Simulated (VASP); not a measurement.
# B16P15 (a cell with a defect) in VASP: notebook

The runs below take B16P15 (a cell with a defect) through single point, with LDA.

Program: VASP 6.6.1. These are calculated values, not measurements. Logs are shortened: lines on timing, memory, paths and dates and some standing lists are left out, and cuts for length are marked.

### Step 1. The cell of the first run

The cell holds a defect, 31 atoms: a = 7.878 Å, b = 7.878 Å, c = 7.878 Å, α = 109.47°, β = 109.47°, γ = 109.47°.

### Step 2. Single point, LDA

File INCAR:

```
SYSTEM = B16P15
PREC = Accurate ; ENCUT = 420
EDIFF = 1E-6 ; ISMEAR = -1
SIGMA = 0.01 ; LREAL = Auto
LASPH = .TRUE. ; NELM = 120
ALGO = Normal ; ISIF = 2
LWAVE = .FALSE. ; LCHARG = .TRUE.
LELF = .TRUE. ; LVHAR = .TRUE.
NBANDS = 82 ; NELECT = 124.0
GGA_COMPAT = .FALSE.
```

File KPOINTS:

```
Automatic mesh
0
Gamma
  1 1 1
  0.25 0.25 0.25
```

File POSCAR:

```
B16P15
1.0
   -4.5480984036      4.5480984036     -4.5480984036
    4.5480984036      4.5480984036      4.5480984036
    4.5480984036     -4.5480984036     -4.5480984036
B P
16 15
Direct
    0.0031748582      0.0030569561      0.0021477572
   -0.0022480515      0.2502889379      0.7497344332
    0.0020452429      0.5001250924      0.4986256760
   -0.0010462182      0.7477954600      0.2477937972
    0.2502032117     -0.0019480651      0.7497387129
    0.2267139119      0.2266785631      0.4813670921
    0.2498298865      0.5008612020      0.2514622557
    0.2530707083      0.7512485155      0.0008436193
    0.5000524714      0.0018165688      0.4986662002
    0.5009396789      0.2497958268      0.2516189852
    0.4950202241      0.4951004823      0.0181061713
    0.5059380690      0.7742055659      0.7497842268
    0.7480670192     -0.0009009000      0.2480221573
    0.7511405516      0.2528674688      0.0008000465
    0.7742061586      0.5058518904      0.7496746759
    0.7507781934      0.7506683731      0.4974350668
    0.0004397539      0.0005072641      0.7497545727
   -0.0001821107      0.2490953870      0.4997726850
    0.0004947549      0.5003954511      0.2496676535
    0.0012111929      0.7510624027     -0.0010728501
    0.2489323426     -0.0003465249      0.4995872699
    0.2544481307      0.2544011961      0.2573777167
    0.2497837828      0.4991077241     -0.0002803949
    0.2542525632      0.7467088503      0.7497339121
    0.5005445164      0.0004746481      0.2497932906
    0.4991005219      0.2498687901     -0.0001677744
    0.5019200774      0.7518490758      0.5004432568
    0.7512661970      0.0011655435     -0.0009062939
    0.7464574147      0.2541512322      0.7497180387
    0.7520811302      0.5018463105      0.5004948210
    0.7467703240      0.7467352814      0.2421591416
```

Potentials or basis: VASP PAW LDA potentials, release 64 (B, P).

Command:

```sh
> cat potpaw_LDA.64/B/POTCAR potpaw_LDA.64/P/POTCAR > POTCAR
> mpirun -np 1 vasp_std > vasp.out
```

OUTCAR:

```text
SYSTEM = B16P15
   PREC = Accurate
   ENCUT = 420
   EDIFF = 1E-6
   ISMEAR = -1
   LREAL = Auto
   LASPH = .TRUE.
   NELM = 120
   ISIF = 2
   NELECT = 124.0

 ion  position               nearest neighbor table
   1  0.003  0.003  0.002-  28 1.97  20 1.97  17 1.97  22 1.99
   2  0.998  0.250  0.750-  18 1.97  23 1.97  17 1.97  29 1.99
   3  0.002  0.500  0.499-  19 1.96  24 1.97  18 1.97  30 1.98
   4  0.999  0.748  0.248-  19 1.96  31 1.97  20 1.98  21 1.98
   5  0.250  0.998  0.750-  21 1.97  26 1.97  17 1.97  24 1.99
   6  0.227  0.227  0.481-  21 1.90  18 1.90  22 1.92
   7  0.250  0.501  0.251-  19 1.96  22 1.97  27 1.97  23 1.98
   8  0.253  0.751  0.001-  25 1.96  24 1.97  23 1.97  20 1.98
   9  0.500  0.002  0.499-  25 1.96  29 1.97  21 1.98  27 1.98
  10  0.501  0.250  0.252-  25 1.96  22 1.97  30 1.97  26 1.98
  11  0.495  0.495  0.018-  23 1.90  26 1.90  31 1.92
  12  0.506  0.774  0.750-  28 1.90  27 1.90  24 1.92
  13  0.748  0.999  0.248-  25 1.96  31 1.97  28 1.97  18 1.98
  14  0.751  0.253  0.001-  19 1.96  29 1.97  26 1.98  28 1.98
  15  0.774  0.506  0.750-  30 1.90  20 1.90  29 1.92
  16  0.751  0.751  0.497-  27 1.97  30 1.97  17 1.97  31 1.99
  17  0.000  0.001  0.750-   5 1.97  16 1.97   1 1.97   2 1.97
  18  1.000  0.249  0.500-   6 1.90   2 1.97   3 1.97  13 1.98
  19  0.000  0.500  0.250-   3 1.96   4 1.96   7 1.96  14 1.96
  20  0.001  0.751  0.999-  15 1.90   1 1.97   4 1.98   8 1.98
  21  0.249  1.000  0.500-   6 1.90   5 1.97   9 1.98   4 1.98
[... 8 lines left out ...]
  30  0.752  0.502  0.500-  15 1.90  16 1.97  10 1.97   3 1.98
  31  0.747  0.747  0.242-  11 1.92   4 1.97  13 1.97  16 1.99

  LATTYP: Found a body centered cubic cell.
 ALAT       =     9.0961968072

  Lattice vectors:

 A1 = (  -4.5480984036,   4.5480984036,  -4.5480984036)
 A2 = (   4.5480984036,   4.5480984036,   4.5480984036)
 A3 = (   4.5480984036,  -4.5480984036,  -4.5480984036)

Analysis of symmetry for initial positions (statically):
=====================================================================
 Subroutine PRICEL returns:
 Original cell was already a primitive cell.

 Routine SETGRP: Setting up the symmetry group for a
 body centered cubic supercell.

 Subroutine GETGRP returns: Found  1 space group operations
 (whereof  1 operations were pure point group operations)
 out of a pool of 48 trial point group operations.

The static configuration has the point symmetry C_1 .

Analysis of symmetry for dynamics (positions and initial velocities):
=====================================================================
 Subroutine PRICEL returns:
 Original cell was already a primitive cell.

 Routine SETGRP: Setting up the symmetry group for a
 body centered cubic supercell.

 Subroutine GETGRP returns: Found  1 space group operations
 (whereof  1 operations were pure point group operations)
 out of a pool of 48 trial point group operations.

The dynamic configuration has the point symmetry C_1 .

 Subroutine INISYM returns: Found  1 space group operations
 (whereof  1 operations are pure point group operations),
 and found     1 'primitive' translations

----------------------------------------------------------------------------------------

                                     Primitive cell

  volume of cell :     376.3133

  direct lattice vectors                    reciprocal lattice vectors
    -4.548098404  4.548098404 -4.548098404     0.000000000  0.109936056 -0.109936056
     4.548098404  4.548098404  4.548098404     0.109936056  0.109936056  0.000000000
     4.548098404 -4.548098404 -4.548098404     0.109936056  0.000000000 -0.109936056

  length of vectors
     7.877537513  7.877537513  7.877537513     0.155473061  0.155473061  0.155473061

  position of ions in fractional coordinates (direct lattice)
     0.003174858  0.003056956  0.002147757
     0.997751949  0.250288938  0.749734433
     0.002045243  0.500125092  0.498625676
     0.998953782  0.747795460  0.247793797
     0.250203212  0.998051935  0.749738713
     0.226713912  0.226678563  0.481367092
[... 23 lines left out ...]
     0.752081130  0.501846310  0.500494821
     0.746770324  0.746735281  0.242159142

  ion indices of the primitive-cell ions
   primitive index   ion index
                 1           1
                 2           2
                 3           3
                 4           4
                 5           5
                 6           6
[... 23 lines left out ...]
                30          30
                31          31

----------------------------------------------------------------------------------------

 KPOINTS: Automatic mesh

Automatic generation of k-mesh.
 Grid dimensions read from file:
 generate k-points for:    1    1    1

 Generating k-lattice:

  Cartesian coordinates                     Fractional coordinates (reciprocal lattice)
     0.000000000  0.109936056 -0.109936056     1.000000000  0.000000000  0.000000000
     0.109936056  0.109936056  0.000000000     0.000000000  1.000000000  0.000000000
     0.109936056  0.000000000 -0.109936056     0.000000000  0.000000000  1.000000000

  Length of vectors
     0.155473061  0.155473061  0.155473061

  Shift w.r.t. Gamma in fractional coordinates (k-lattice)
     0.250000000  0.250000000  0.250000000

 Subroutine IBZKPT returns following result:
 ===========================================

 Found      1 irreducible k-points:

 Following reciprocal coordinates:
            Coordinates               Weight
  0.250000  0.250000  0.250000      2.000000
   k-points           NKPTS =      1   k-points in BZ     NKDIM =      1   number of bands    NBANDS=     82
   number of dos      NEDOS =    301   number of ions     NIONS =     31
   total plane-waves  NPLWV = 157464
   dimension x,y,z NGX =    54 NGY =   54 NGZ =   54
   dimension x,y,z NGXF=   108 NGYF=  108 NGZF=  108
   ions per type =              16  15
   NGX,Y,Z   is equivalent  to a cutoff of  11.40, 11.40, 11.40 a.u.
   NGXF,Y,Z  is equivalent  to a cutoff of  22.79, 22.79, 22.79 a.u.
 SYSTEM =  B16P15
   PREC   = accura    normal or accurate (medium, high low for compatibility)
   ISTART =      0    job   : 0-new  1-cont  2-samecut
   ICHARG =      2    charge: 1-file 2-atom 10-const
   ISPIN  =      1    spin polarized calculation?
   LNONCOLLINEAR =      F non collinear calculations
   LSORBIT =      F    spin-orbit coupling
   LASPH  =      T    aspherical Exc in radial PAW
   ENCUT  =  420.0 eV  30.87 Ry    5.56 a.u.  13.16 13.16 13.16*2*pi/ulx,y,z
   NELM   =    120;   NELMIN=  2; NELMDL= -5     # of ELM steps
   EDIFF  = 0.1E-05   stopping-criterion for ELM
   LREAL  =      T    real-space projection
   EDIFFG = 0.1E-04   stopping-criterion for IOM
   NSW    =      0    number of steps for IOM
   IBRION =     -1    ionic relax: 0-MD 1-quasi-New 2-CG
   NFREE  =      0    steps in history (QN), initial steepest desc. (CG)
   ISIF   =      2    stress and relaxation
   ISYM   =      2    0-nonsym 1-usesym 2-fastsym
   POTIM  = 0.5000    time-step for ionic-motion
   TEBEG  =    0.0;   TEEND  =   0.0 temperature during run
   PSTRESS=    0.0 pullay stress
   NELECT =     124.0000    total number of electrons
   NUPDOWN=      -1.0000    fix difference up-down
   EMIN   =  10.00;   EMAX   =-10.00  energy-range for DOS
   EFERMI =   0.00;   METHOD = LEGACY
   ISMEAR =    -1;   SIGMA  =   0.01  broadening in eV -4-tet -1-fermi 0-gaus
   EFERMI_NEDOS =   21; number of points for ismear=-14 and -15
   IALGO  =     38    algorithm
   IMIX   =      4    mixing-type and parameters
     AMIX     =   0.40;   BMIX     =  1.00
     AMIX_MAG =   1.60;   BMIX_MAG =  1.00
  volume/ion in A,a.u.               =      12.14        81.92
  Fermi-wavevector in a.u.,A,eV,Ry     =   1.130747  2.136802 17.396264  1.278589
  Thomas-Fermi vector in A             =   2.267445
   LORBIT       =      0    0 simple, 1 ext, 2 COOP (PROOUT), +10 PAW based schemes
   GGA     = CA    functional components
   LHFCALC =     F    Hartree Fock is set to
   AEXX    =    0.0000 exact exchange contribution
   IVDW    =     0    specifies the selected vdW correction
   LEPSILON=     F    determine dielectric tensor
   LRPA    =     F    only Hartree local field effects (RPA)
 non-spin polarized calculation
  energy-cutoff  :      420.00
  volume of cell :      376.31
 maximum number of plane-waves:      7416
 NGX is ok and might be reduce to    54
   NGX = 27   NGY = 27   NGZ = 27

 number of electron     123.9999992 magnetization

 Free energy of the ion-electron system (eV)
  ---------------------------------------------------
  ext. energy  EPLUGINS =         0.00000000
  ---------------------------------------------------
  free energy    TOTEN  =      -208.31624505 eV

  energy without entropy =     -208.30587903  energy(sigma->0) =     -208.31106204

 E-fermi :   8.2061     XC(G=0): -10.8828

 val. band max:        8.1791739659   @ k =   0.2500   0.2500   0.2500
 cond. band min:       8.2399983386   @ k =   0.2500   0.2500   0.2500
 fundamental gap:      0.0608243727
 Fermi energy:         8.2060773046

 k-point     1 :       0.2500    0.2500    0.2500
  band No.  band energies     occupation
      1      -7.5343      2.00000
      2      -7.5340      2.00000
      3      -7.5020      2.00000
      4      -7.0364      2.00000
      5      -5.0010      2.00000
      6      -5.0006      2.00000
[... 66 lines left out ...]
     73       9.7021      0.00000
     74       9.7074      0.00000
 [bands above 74 left out]

------------------------ aborting loop because EDIFF is reached ----------------------------------------

  FORCE on cell =-STRESS in cart. coord.  units (eV):
  Direction    XX          YY          ZZ          XY          YZ          ZX
  --------------------------------------------------------------------------------------
  -------------------------------------------------------------------------------------
  Total       -7.1430528      3.5703030     -7.1656689     -0.0116513     -0.0172786     -0.0104026
  in kB      -30.4119936     15.2007884    -30.5082832     -0.0496060     -0.0735648     -0.0442899
  external PRESSURE =     -15.2398295 kB  Pullay stress =       0.0000000 kB

 VOLUME and BASIS-vectors are now :
 -----------------------------------------------------------------------------
  energy-cutoff  :      420.00
  volume of cell :      376.31
      direct lattice vectors                 reciprocal lattice vectors
    -4.548098404  4.548098404 -4.548098404     0.000000000  0.109936056 -0.109936056
     4.548098404  4.548098404  4.548098404     0.109936056  0.109936056  0.000000000
     4.548098404 -4.548098404 -4.548098404     0.109936056  0.000000000 -0.109936056

 POSITION                                       TOTAL-FORCE (eV/Angst)
 -----------------------------------------------------------------------------------
      0.00923      0.01857     -0.01030         0.000925     -0.008079      0.000979
      0.01033      2.26635     -6.80940         0.000472      0.007382      0.000211
      4.53311      0.01612     -0.00248         0.004342     -0.005801     -0.001121
     -0.01530      6.81740     -2.26928         0.004423      0.005397      0.000167
      6.81118      2.26730     -0.00860        -0.001501      0.005237      0.000645
      2.18914     -0.12723     -2.18947        -0.095141     -0.080078      0.098496
[... 23 lines left out ...]
      1.13821      3.42669     -3.41439         0.002516      0.013407     -0.007776
      1.10120      5.69125     -1.10152         0.020294     -0.009502     -0.019617
 -----------------------------------------------------------------------------------
    total drift:                                0.000134      0.003620      0.002042

  FREE ENERGIE OF THE ION-ELECTRON SYSTEM (eV)
  ---------------------------------------------------
  free  energy   TOTEN  =      -208.3162450490 eV

  energy  without entropy=     -208.3058790255  energy(sigma->0) =     -208.31106204
```

It took 2.9 min on 1 thread of Intel Xeon 8259CL, shared host; peak memory 0.31 GiB.

What came out:

```
Free energy   : -208.3162 eV
Largest force : 0.160 eV/Å
```

Forces in eV/Å, atoms in the order of the input:
```
B    0.001 -0.008  0.001
B    0.000  0.007  0.000
B    0.004 -0.006 -0.001
B    0.004  0.005  0.000
B   -0.002  0.005  0.001
B   -0.095 -0.080  0.098
B   -0.003  0.006 -0.001
B   -0.003 -0.006  0.004
B    0.000 -0.006 -0.003
B   -0.001  0.004  0.002
B    0.093 -0.076 -0.101
B    0.095  0.084  0.098
B   -0.001  0.007 -0.005
B   -0.003 -0.007  0.002
B   -0.096  0.079 -0.101
B    0.000 -0.007 -0.001
P    0.000  0.002 -0.002
P   -0.014 -0.010 -0.002
P    0.001  0.000  0.000
P   -0.007  0.014  0.000
P    0.001 -0.010  0.013
P   -0.022 -0.010  0.020
P   -0.001 -0.014 -0.008
P    0.021  0.012  0.018
P    0.000  0.000  0.004
P    0.010 -0.014 -0.001
P    0.014  0.009 -0.001
P   -0.002  0.008  0.014
P   -0.020  0.009 -0.021
P    0.003  0.013 -0.008
P    0.020 -0.010 -0.020
```

Caveat: the k points lie up to 0.98 Å⁻¹ apart, too coarse for converged energies, forces and pressures; the cell carries a net charge on a neutralising background, which shifts energy and pressure; the cell is charged against a uniform background, so pressure and absolute levels hang on convention.

### Step 3. Single point, LDA

File INCAR:

```
SYSTEM = B16P15
ALGO = Normal ; EDIFF = 1E-6
ENCUT = 420 ; GGA_COMPAT = .FALSE.
ISIF = 2 ; ISMEAR = -1
LASPH = .TRUE. ; LCHARG = .TRUE.
LELF = .TRUE. ; LREAL = Auto
LVHAR = .TRUE. ; LWAVE = .FALSE.
NBANDS = 82 ; NELECT = 122.0
NELM = 120 ; PREC = Accurate
SIGMA = 0.01
```

KPOINTS is that of step 2.

File POSCAR:

```
B16P15
1.0
   -4.5480984036      4.5480984036     -4.5480984036
    4.5480984036      4.5480984036      4.5480984036
    4.5480984036     -4.5480984036     -4.5480984036
B P
16 15
Direct
   -0.0010420691     -0.0006525445     -0.0022254184
   -0.0000860311      0.2492028358      0.7488502178
   -0.0000865932      0.4998077574      0.4982382058
   -0.0010424148      0.7487317751      0.2483720025
    0.2488166329      0.0002474936      0.7488481973
    0.2243514739      0.2247379125      0.4737792857
    0.2488318720      0.4998170673      0.2493080423
    0.2505197265      0.7504145396     -0.0005454706
    0.4994264952      0.0002586216      0.4982342565
    0.4994314803      0.2492097439      0.2493041969
    0.4994410850      0.4998203051      0.0238604230
    0.4994321164      0.7747566013      0.7488464809
    0.7483615259     -0.0006555963      0.2483816101
    0.7500361230      0.2508715370     -0.0005499345
    0.7745413478      0.4998248864      0.7488444374
    0.7500367574      0.7504249356      0.4999056978
   -0.0005655135     -0.0001973778      0.7488500034
    0.0003378045      0.2521541184      0.5011990190
   -0.0005687813      0.4998064938      0.2488386553
   -0.0014633868      0.7512699412      0.0003019482
    0.2517772451      0.0007138972      0.5012035648
    0.2517877754      0.2521768117      0.2497656550
    0.2480167118      0.4998101168     -0.0035082929
    0.2480183425      0.7474403531      0.7488500689
    0.4994335434     -0.0001927329      0.2488457776
    0.4994241447      0.2483801301     -0.0035307952
    0.4994359510      0.7474395489      0.4974246475
    0.7508547072     -0.0011244631      0.0002738942
    0.7470689647      0.2483594900      0.7488427073
    0.7470798762      0.4998251498      0.4973948277
    0.7508522651      0.7512387130      0.2479025026
```

Potentials or basis: VASP PAW LDA potentials, release 64 (B, P).

Command:

```sh
> cat potpaw_LDA.64/B/POTCAR potpaw_LDA.64/P/POTCAR > POTCAR
> mpirun -np 1 vasp_std > vasp.out
```

Run time: 100 s. Hardware: 1 thread of Intel Xeon 8259CL, shared host; peak memory 0.29 GiB.

It converged, with:

```yaml
Free_energy: -224.5639 eV
Largest_force: 0.134 eV/Å
```

Forces on the atoms (eV/Å):
```
B   -0.003 -0.003  0.002
B   -0.002  0.003 -0.002
B   -0.002  0.002 -0.003
B   -0.002 -0.003  0.003
B    0.003  0.006  0.003
B   -0.077 -0.075  0.075
B    0.003 -0.003 -0.005
B   -0.003  0.002 -0.002
B    0.005  0.002  0.003
B    0.004 -0.003 -0.003
B    0.075 -0.077 -0.076
B    0.078  0.078  0.077
B   -0.004 -0.003  0.003
B    0.003  0.002  0.005
B   -0.075  0.074 -0.076
B    0.002 -0.004 -0.003
P    0.000  0.000  0.001
P   -0.008 -0.007  0.009
P    0.000  0.000 -0.001
P   -0.010  0.008 -0.007
P   -0.009 -0.007  0.008
P   -0.009 -0.009  0.008
P    0.009 -0.008 -0.007
P    0.008  0.007  0.009
P    0.001  0.001  0.000
P    0.008 -0.009 -0.010
P    0.008  0.009  0.010
P    0.008  0.008  0.007
P   -0.008  0.011 -0.008
P   -0.010  0.008 -0.010
P    0.008 -0.008 -0.009
```

Levels at points of the mesh, in eV from the Fermi level:
```
           k point  band 59  band 60  band 61  band 62  band 63  band 64
(0.25, 0.25, 0.25)    -0.47    -0.47    -0.26     1.94     1.94     1.94
```

Caveat: the k points lie up to 0.98 Å⁻¹ apart, too coarse for converged energies, forces and pressures; the cell carries a net charge on a neutralising background, which shifts energy and pressure; the cell is charged against a uniform background, so pressure and absolute levels hang on convention.

[end of part 1 of 2]
